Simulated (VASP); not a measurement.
# NaHf31O63 (a cell with a defect) (Na_Hf-V_O) in VASP: single point with PBE

Aim: the single point of NaHf31O63 (a cell with a defect) (Na_Hf-V_O) with PBE.

Everything below comes from runs of VASP 6.6.1. Logs are shortened: lines on timing, memory, paths and dates and some standing lists are left out, and cuts for length are marked.

### 1 The cell of the first run

The cell holds a defect, 95 atoms: a = 10.323 Å, b = 10.425 Å, c = 10.705 Å, α = 90.00°, β = 99.66°, γ = 90.00°.

### 2 Single point, PBE

File INCAR:

```
ALGO     = Normal         # electronic algorithm
EDIFF    = 1E-6           # SCF threshold, eV
ENCUT    = 520            # plane-wave cutoff, eV
GGA      = PE             # functional
GGA_COMPAT= F            
ISIF     = 2              # what is computed and relaxed
ISMEAR   = -1             # smearing method
LASPH    = T              # aspherical terms in the spheres
LCHARG   = F              # write CHGCAR
LREAL    = Auto         
LWAVE    = F              # write WAVECAR
NBANDS   = 400            # bands
NELECT   = 696.0        
NELM     = 120            # most SCF steps
PREC     = Accurate       # precision mode
SIGMA    = 0.01           # smearing width, eV
```

File KPOINTS:

```
k-points
0
Gamma
  1 1 1
```

File POSCAR:

```
NaHf31O63
1.0
   10.3232443365      0.0000000000     -0.0100672117
    0.0000000000     10.4249879531      0.0000000000
   -1.7858212373      0.0000000000     10.5551946600
Hf O Na
31 63 1
Direct
    0.1375453682      0.2315282748      0.3539874404
    0.3714235567      0.4808635854      0.4031611807
    0.3629213803      0.2729697411      0.1466258978
    0.1398877763      0.0225581326      0.1049456062
    0.1403196015      0.2296768494      0.8546318414
    0.3649863667      0.4785530988      0.8946809854
    0.3629432575      0.2724667074      0.6452929339
    0.1314003160      0.0266896952      0.6026712694
    0.1375093730      0.7260366185      0.3531169262
    0.3624210819      0.9785706571      0.3944175364
    0.3628004127      0.7704209742      0.1459919119
    0.1387113462      0.5199481269      0.1047574036
    0.1346868986      0.7258243739      0.8554003561
    0.3655585399      0.9762264416      0.8944094760
    0.3411058811      0.7799279274      0.6414382719
    0.1378820010      0.5182690187      0.6029914416
    0.6399518853      0.2278253947      0.3569815012
    0.8593576315      0.4803592640      0.3992878863
    0.8628318752      0.2732388161      0.1476657466
    0.6380123713      0.0231253618      0.1054878279
    0.6406837138      0.2298001984      0.8533732399
    0.8587897883      0.4765404866      0.8933787814
    0.8594106768      0.2737311517      0.6466423401
    0.6375447287      0.0186555347      0.6058448795
    0.6381055485      0.7257078218      0.3574059188
    0.8599417303      0.9777303548      0.3982227222
    0.8644840327      0.7725034484      0.1506209784
    0.6392787752      0.5208309730      0.1050577291
    0.6503582397      0.7342535452      0.8674910716
    0.8663471752      0.9795498436      0.8964693783
    0.8574093867      0.7648504330      0.6437736742
    0.2158748483      0.3721468294      0.4869675989
    0.2765588262      0.1221049520      0.2615042032
    0.2794518510      0.1267568383      0.0117630542
    0.2253947788      0.3777644602      0.2378160560
    0.0342487372      0.1645611633      0.1736156343
    0.4667198969      0.4161645957      0.0750297681
    0.4698938066      0.3384047612      0.3258597497
    0.0302836530      0.0879176830      0.4245832846
    0.2265415534      0.3707569704      0.9894648881
    0.2737649098      0.1181083559      0.7627572599
    0.2739242455      0.1288895013      0.5114701692
    0.2262886352      0.3790226697      0.7401980438
    0.0326015932      0.1666624711      0.6754270824
    0.4510450974      0.4176016829      0.5790761927
    0.4660268038      0.3305235618      0.8297475097
    0.0354229691      0.0864026250      0.9249628794
    0.2194122521      0.8749027936      0.4874393729
    0.2743541927      0.6222860430      0.2604572023
    0.2752188826      0.6267877452      0.0103662780
    0.2243604805      0.8793622564      0.2380110645
    0.0333655279      0.6635055486      0.1747131929
    0.4701657249      0.9087734396      0.0694217926
    0.4680614212      0.8432103385      0.3190523147
    0.0369919349      0.5834309601      0.4234132332
    0.2266389954      0.8703503983      0.9868881624
    0.2781415408      0.6232024992      0.7597124918
    0.2757651257      0.6336196534      0.5130248907
    0.2202948234      0.8803463873      0.7364496065
    0.0346070390      0.6643121507      0.6753042044
    0.4667162707      0.9015292309      0.5723154652
    0.4679935666      0.8243435911      0.8121093473
    0.0318588181      0.5859950026      0.9248676937
    0.7354824686      0.3599761646      0.4842172590
    0.7756951651      0.1226423354      0.2635859246
    0.7756610556      0.1294000782      0.0128190719
    0.7229632033      0.3793399387      0.2378924743
    0.5326325065      0.1628984092      0.1740835071
    0.9661425865      0.4141107579      0.0742538822
    0.9664725882      0.3370259288      0.3243931823
    0.5310638531      0.0872601224      0.4276099682
    0.7238591634      0.3726797507      0.9916172606
    0.7767903458      0.1152495641      0.7617089581
    0.7741960097      0.1224295065      0.5148264723
    0.7342456669      0.3664438404      0.7509807650
    0.5333385197      0.1617548748      0.6749844489
    0.9670144273      0.4166469694      0.5788784166
    0.9737754654      0.3398996686      0.8263930624
    0.5364963742      0.0789576574      0.9220794035
    0.7201852644      0.8719366396      0.4902680021
    0.7738334727      0.6205886521      0.2592659499
    0.7771399625      0.6300183493      0.0161212083
    0.7261554293      0.8810580544      0.2395444652
    0.5332804658      0.6638760033      0.1721918662
    0.9690283953      0.9148865540      0.0774745026
    0.9672479103      0.8353770799      0.3277122354
    0.5240161610      0.6023389294      0.4264199807
    0.7293662723      0.8724957024      0.9929387904
    0.7671865771      0.6298210450      0.7679274223
    0.7889911201      0.6360836767      0.5018820109
    0.7196733233      0.8747927719      0.7401789074
    0.9639242538      0.9134477000      0.5771305251
    0.9661055643      0.8354838356      0.8271018743
    0.5368044116      0.5851682148      0.9155144210
    0.6441497641      0.5098204544      0.6037362813
```

Potentials or basis: VASP PAW PBE potentials, release 64 (Hf_pv, O, Na_pv).

The run is started by

```bash
$ cat potpaw_PBE.64/Hf_pv/POTCAR potpaw_PBE.64/O/POTCAR potpaw_PBE.64/Na_pv/POTCAR > POTCAR
$ mpirun -np 1 vasp_gam > vasp.out
```

OUTCAR:

```text
EDIFF = 1E-6
   ENCUT = 520
   GGA = PE
   ISIF = 2
   ISMEAR = -1
   LASPH = T
   LREAL = Auto
   NELECT = 696.0
   NELM = 120
   PREC = Accurate

 ion  position               nearest neighbor table
   1  0.138  0.232  0.354-  70 2.06  39 2.08  32 2.11  36 2.16  33 2.19  35 2.25  42 2.27  19 3.32
                             8 3.42   4 3.45  10 3.49   3 3.50   2 3.53   7 3.59
   2  0.371  0.481  0.403-  87 2.00  45 2.03  38 2.05  49 2.24  32 2.27  58 2.30  35 2.38  95 3.26
                             7 3.39   3 3.49   9 3.50  16 3.50   1 3.53  12 3.68  25 3.85
   3  0.363  0.273  0.147-  37 2.06  68 2.07  35 2.15  38 2.16  34 2.18  40 2.25  33 2.27  17 3.36
                            12 3.44   6 3.45   4 3.46   2 3.49   1 3.50   5 3.58
   4  0.140  0.023  0.105-  36 2.05  85 2.07  51 2.15  47 2.15  34 2.18  33 2.25  56 2.30  30 3.32
                             5 3.44   1 3.45   3 3.46  11 3.47  14 3.54  10 3.56
   5  0.140  0.230  0.855-  78 2.05  47 2.06  40 2.15  44 2.15  41 2.16  43 2.25  34 2.29  23 3.38
                             8 3.42   4 3.44   6 3.46   7 3.50  14 3.50   3 3.58
   6  0.365  0.479  0.895-  46 2.05  94 2.07  37 2.14  57 2.18  40 2.20  43 2.25  50 2.27  28 3.34
                             7 3.42   3 3.45   5 3.46  13 3.48  12 3.53  16 3.60
   7  0.363  0.272  0.645-  45 1.96  76 2.08  46 2.17  42 2.17  43 2.18  32 2.32  41 2.33  21 3.35
                             2 3.39   6 3.42  16 3.44   8 3.48   5 3.50   1 3.59
   8  0.131  0.027  0.603-  44 2.01  92 2.07  39 2.11  42 2.18  59 2.19  41 2.27  48 2.29  26 3.29
                            15 3.34   5 3.42   1 3.42   7 3.48  10 3.56  14 3.65
   9  0.138  0.726  0.353-  55 2.03  86 2.07  52 2.13  49 2.15  48 2.19  58 2.25  51 2.29  27 3.29
                            12 3.42  16 3.44  15 3.48  10 3.49   2 3.50  11 3.50
  10  0.362  0.979  0.394-  54 2.03  71 2.06  33 2.15  61 2.18  48 2.20  51 2.26  42 2.29  24 3.35
                            15 3.39  11 3.43   9 3.49   1 3.49   8 3.56   4 3.56
  11  0.363  0.770  0.146-  84 2.06  53 2.07  54 2.12  50 2.17  51 2.19  49 2.26  56 2.27  25 3.36
[... 21 lines left out ...]
  22  0.859  0.477  0.893-  78 2.06  63 2.10  75 2.15  69 2.16  72 2.17  89 2.20  82 2.32  23 3.38
                            12 3.39  21 3.40  29 3.42  19 3.44  28 3.49
  23  0.859  0.274  0.647-  77 2.06  75 2.08  44 2.09  64 2.17  78 2.19  74 2.20  73 2.31  95 3.30
                             5 3.38  22 3.38  18 3.41  21 3.45  24 3.49  17 3.55
  24  0.638  0.019  0.606-  76 2.05  61 2.13  74 2.14  91 2.15  71 2.16  80 2.23  73 2.25  10 3.35
                            21 3.44  17 3.45  31 3.47  26 3.48  23 3.49  30 3.60
  25  0.638  0.726  0.357-  87 1.97  54 2.12  80 2.16  81 2.18  84 2.19  90 2.21  83 2.33  11 3.36
                            18 3.41  28 3.45  26 3.46  27 3.51  31 3.52   2 3.85
  26  0.860  0.978  0.398-  86 2.07  39 2.08  92 2.14  65 2.17  80 2.18  74 2.23  83 2.24   8 3.29
                            27 3.41  17 3.44  31 3.44  25 3.46  24 3.48  20 3.59
  27  0.864  0.773  0.151-  52 2.06  85 2.07  86 2.12  82 2.16  83 2.16  88 2.26  81 2.26   9 3.29
                            26 3.41  29 3.46  30 3.48  28 3.49  20 3.49  25 3.51
  28  0.639  0.521  0.105-  84 2.05  37 2.07  67 2.13  82 2.16  94 2.23  81 2.23  72 2.23   6 3.34
                            29 3.40  19 3.44  25 3.45  27 3.49  22 3.49  18 3.59
  29  0.650  0.734  0.867-  88 2.04  89 2.05  94 2.06  62 2.10  82 2.17  91 2.20  30 3.37  28 3.40
[... 387 lines left out ...]
  volume/ion in A,a.u.               =      11.96        80.68
  Fermi-wavevector in a.u.,A,eV,Ry     =   1.390537  2.627733 26.308121  1.933592
  Thomas-Fermi vector in A             =   2.514462
   LORBIT       =      0    0 simple, 1 ext, 2 COOP (PROOUT), +10 PAW based schemes
   GGA     = PE    functional components
   LHFCALC =     F    Hartree Fock is set to
   AEXX    =    0.0000 exact exchange contribution
   IVDW    =     0    specifies the selected vdW correction
   LEPSILON=     F    determine dielectric tensor
   LRPA    =     F    only Hartree local field effects (RPA)
 non-spin polarized calculation
  energy-cutoff  :      520.00
  volume of cell :     1135.76
 maximum number of plane-waves:     15281
 NGX is ok and might be reduce to    80
   NGX = 39   NGY = 39   NGZ = 39

 number of electron     695.9999989 magnetization

 Free energy of the ion-electron system (eV)
  ---------------------------------------------------
  ext. energy  EPLUGINS =         0.00000000
  ---------------------------------------------------
  free energy    TOTEN  =      -948.92888155 eV

  energy without entropy =     -948.92888155  energy(sigma->0) =     -948.92888155

 E-fermi :   3.1700     XC(G=0): -11.1885

 val. band max:        2.8113615057   @ k =   0.0000   0.0000   0.0000
 cond. band min:       6.5129375375   @ k =   0.0000   0.0000   0.0000
 fundamental gap:      3.7015760318
 Fermi energy:         3.1700334209

 k-point     1 :       0.0000    0.0000    0.0000
  band No.  band energies     occupation
      1     -27.1497      2.00000
      2     -27.0109      2.00000
      3     -26.9674      2.00000
      4     -26.9418      2.00000
      5     -26.9172      2.00000
      6     -26.8976      2.00000
[... 352 lines left out ...]
    359       7.5169      0.00000
    360       7.6293      0.00000
 [bands above 360 left out]

------------------------ aborting loop because EDIFF is reached ----------------------------------------

  FORCE on cell =-STRESS in cart. coord.  units (eV):
  Direction    XX          YY          ZZ          XY          YZ          ZX
  --------------------------------------------------------------------------------------
  -------------------------------------------------------------------------------------
  Total       -7.2006966    -11.1470889     -7.4220344     -1.5304922     -0.2962727      0.5927961
  in kB      -10.1577786    -15.7248204    -10.4700122     -2.1590135     -0.4179419      0.8362373
  external PRESSURE =     -12.1175371 kB  Pullay stress =       0.0000000 kB

 VOLUME and BASIS-vectors are now :
 -----------------------------------------------------------------------------
  energy-cutoff  :      520.00
  volume of cell :     1135.76
      direct lattice vectors                 reciprocal lattice vectors
    10.323244337  0.000000000 -0.010067212     0.096884757  0.000000000  0.016391821
     0.000000000 10.424987953  0.000000000     0.000000000  0.095923372  0.000000000
    -1.785821237  0.000000000 10.555194660     0.000092406  0.000000000  0.094755715

 POSITION                                       TOTAL-FORCE (eV/Angst)
 -----------------------------------------------------------------------------------
      0.78776      2.41368      3.73502        -0.068585      0.004128     -0.053471
      3.11432      5.01300      4.25171         0.066073      0.002173      0.090285
      3.48468      2.84571      1.54401         0.055320      0.019881      0.058338
      1.25668      0.23517      1.10631        -0.067417      0.029251     -0.052787
     -0.07767      2.39438      9.01939        -0.066243     -0.004993     -0.071334
      2.17010      4.98891      9.43986         0.055570     -0.053052      0.064281
[... 87 lines left out ...]
      3.90662      6.10037      9.65803        -0.005621      0.012652      0.037655
      5.57155      5.31487      6.36607         0.012866      0.005480      0.001886
 -----------------------------------------------------------------------------------
    total drift:                               -0.025435     -0.004378     -0.034968

  FREE ENERGIE OF THE ION-ELECTRON SYSTEM (eV)
  ---------------------------------------------------
  free  energy   TOTEN  =      -948.9288815457 eV

  energy  without entropy=     -948.9288815457  energy(sigma->0) =     -948.92888155
```

Run time: 24 min. Hardware: 1 thread of AMD EPYC 7R43 (Zen 3), shared host; peak memory 1 GiB.

Results:

| Item | Value |
| --- | --- |
| Free energy | -948.9289 eV |
| Largest force | 0.182 eV/Å |

Forces on the atoms (eV/Å):
```
Hf  -0.069  0.004 -0.053
Hf   0.066  0.002  0.090
Hf   0.055  0.020  0.058
Hf  -0.067  0.029 -0.053
Hf  -0.066 -0.005 -0.071
Hf   0.056 -0.053  0.064
Hf   0.062  0.046  0.048
Hf  -0.068  0.025 -0.064
Hf  -0.065 -0.027 -0.071
Hf   0.069 -0.004  0.035
Hf   0.076  0.013  0.069
Hf  -0.064  0.010 -0.052
Hf  -0.084 -0.018 -0.056
Hf   0.042  0.019  0.085
Hf  -0.067  0.081  0.008
Hf  -0.077 -0.001 -0.081
Hf  -0.035  0.006 -0.036
Hf   0.044 -0.011  0.078
Hf   0.052  0.030  0.068
Hf  -0.038  0.011 -0.060
Hf  -0.027 -0.002 -0.075
Hf   0.048 -0.063  0.034
Hf   0.038  0.049  0.030
Hf  -0.014  0.026 -0.063
Hf  -0.044 -0.012 -0.032
Hf   0.047 -0.006  0.065
Hf   0.050  0.010  0.056
Hf  -0.026 -0.006 -0.026
Hf   0.041 -0.018  0.050
Hf   0.059 -0.008  0.058
Hf   0.046  0.009  0.017
O    0.022 -0.009 -0.003
O   -0.041 -0.009  0.006
O   -0.049  0.004  0.014
O    0.037 -0.009 -0.033
O    0.021  0.003  0.036
O   -0.010  0.006 -0.043
O   -0.016 -0.010 -0.030
O    0.019 -0.012  0.049
O    0.045 -0.008 -0.006
O   -0.046 -0.010  0.021
O   -0.046  0.002  0.013
O    0.045  0.002 -0.005
O    0.024 -0.012  0.033
O   -0.136 -0.088 -0.083
O   -0.015  0.011 -0.030
O    0.015 -0.012  0.040
O    0.063 -0.026  0.024
O   -0.050  0.017 -0.002
O   -0.045  0.005  0.008
O    0.048  0.004 -0.011
O    0.012  0.012  0.046
O   -0.027  0.017 -0.040
O   -0.046 -0.016 -0.032
O    0.025  0.008  0.045
O    0.042 -0.009 -0.012
O   -0.038  0.012  0.002
O   -0.043  0.022  0.015
O    0.079 -0.015 -0.025
O    0.019 -0.004  0.048
O   -0.048  0.018 -0.027
O   -0.012  0.000 -0.048
O    0.028  0.007  0.033
O    0.099 -0.068 -0.068
O   -0.055 -0.003  0.012
O   -0.048  0.006  0.014
O    0.046  0.011 -0.028
O    0.015  0.001  0.023
O   -0.008  0.007 -0.025
O   -0.010 -0.021 -0.052
O    0.003 -0.026  0.033
O    0.042  0.011 -0.001
O   -0.045 -0.018  0.023
O   -0.052 -0.013  0.002
O    0.076 -0.095  0.088
O    0.017 -0.003  0.036
O    0.005  0.009 -0.036
O   -0.015 -0.014 -0.018
O   -0.006 -0.006  0.040
O    0.042  0.008 -0.003
O   -0.043 -0.004 -0.001
O   -0.068  0.028 -0.001
O    0.054  0.008 -0.010
O    0.003  0.000  0.033
O   -0.010  0.006 -0.040
O   -0.016 -0.011 -0.050
O   -0.019  0.011 -0.092
O    0.035 -0.014 -0.025
O   -0.006  0.061  0.079
O    0.025  0.044 -0.034
O    0.030 -0.004 -0.002
O   -0.010  0.016 -0.045
O   -0.004 -0.004 -0.018
O   -0.006  0.013  0.038
Na   0.013  0.005  0.002
```

Caveat: the k points lie up to 0.62 Å⁻¹ apart; the cell carries a net charge on a neutralising background, which shifts energy and pressure; the cell is charged against a uniform background, so pressure and absolute levels hang on convention; spin-orbit coupling is left out, which moves the levels of the heavy elements.
